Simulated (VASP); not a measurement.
Here is a VASP 6.6.1 calculation.

File INCAR:

```
  PREC = Accurate
  ENCUT = 520
  EDIFF = 1E-6
  ISMEAR = 0
  SIGMA = 0.05
  LREAL = F
  LASPH = T
  NELM = 120
  ALGO = Normal
  ISIF = 2
  LWAVE = F
  LCHARG = F
  LDIPOL = T
  IDIPOL = 3
  DIPOL = 0.5 0.5 0.297
  GGA = PE
  NBANDS = 52
  GGA_COMPAT = F
  NELMDL = -8
```

File KPOINTS:

```
Automatic mesh
0
Gamma
  4 4 1
```

POSCAR

```
Si16CO
1.0
    7.7021643583      0.0000000000      0.0000000000
    0.0000000000      6.3646812258      0.0000000000
    0.0000000000      0.0000000000     22.2525434812
Si C O
16 1 1
Direct
    0.0000000000      0.9370679252      0.1797547325
    0.5000000000      0.9370679252      0.1797547325
    0.0000000000      0.5629320748      0.1797547325
    0.5000000000      0.5629320748      0.1797547325
    0.2500000000      0.4370679252      0.2297135908
    0.7500000000      0.4370679252      0.2297135908
    0.2500000000      0.0629320748      0.2297135908
    0.7500000000      0.0629320748      0.2297135908
    0.2500000000      0.9333044677      0.3302593496
    0.7500000000      0.9333044677      0.3302593496
    0.2500000000      0.5666955323      0.3302593496
    0.7500000000      0.5666955323      0.3302593496
    0.0000000000      0.4259907530      0.3708584364
    0.5000000000      0.4259907530      0.3708584364
    0.0000000000      0.0740092470      0.3708584364
    0.5000000000      0.0740092470      0.3708584364
    0.1666666667      0.3086635843      0.4243354693
    0.1329090273      0.3322492190      0.4746880935
```

Potentials or basis: VASP PAW PBE potentials, release 64 (Si, C, O).

Launch:

```console
$ cat potpaw_PBE.64/Si/POTCAR potpaw_PBE.64/C/POTCAR potpaw_PBE.64/O/POTCAR > POTCAR
$ mpirun -np 1 vasp_std > vasp.out
```

Q: What does it give for the band gap on the k mesh?

A: Zero (bands 37 and 38 overlap by 0.11 eV).

Q: Estimate the largest force.

A: 3.931 eV/Å.

Forces on the atoms (eV/Å):
```
Si  -0.002 -0.758  0.594
Si  -0.013 -0.528  0.573
Si   0.022  0.789  0.619
Si   0.023  0.532  0.566
Si   0.082  0.043 -0.560
Si  -0.009 -0.055 -0.511
Si   0.040 -0.004 -0.606
Si  -0.020  0.052 -0.593
Si   0.011  0.019 -0.140
Si  -0.092 -0.142 -0.051
Si   0.096  0.188 -0.661
Si  -0.336  0.292 -0.004
Si  -0.834  0.735 -2.227
Si  -0.147 -0.140 -0.002
Si  -0.216 -0.709 -0.600
Si  -0.027  0.101 -0.082
C    1.059 -0.554 -0.226
O    0.361  0.140  3.912
```

Cost: the PBE single point behind this (18 atoms in its input) took 35 min (wall time) on one MPI rank of virtual AMD Turin. The host was shared with other jobs.
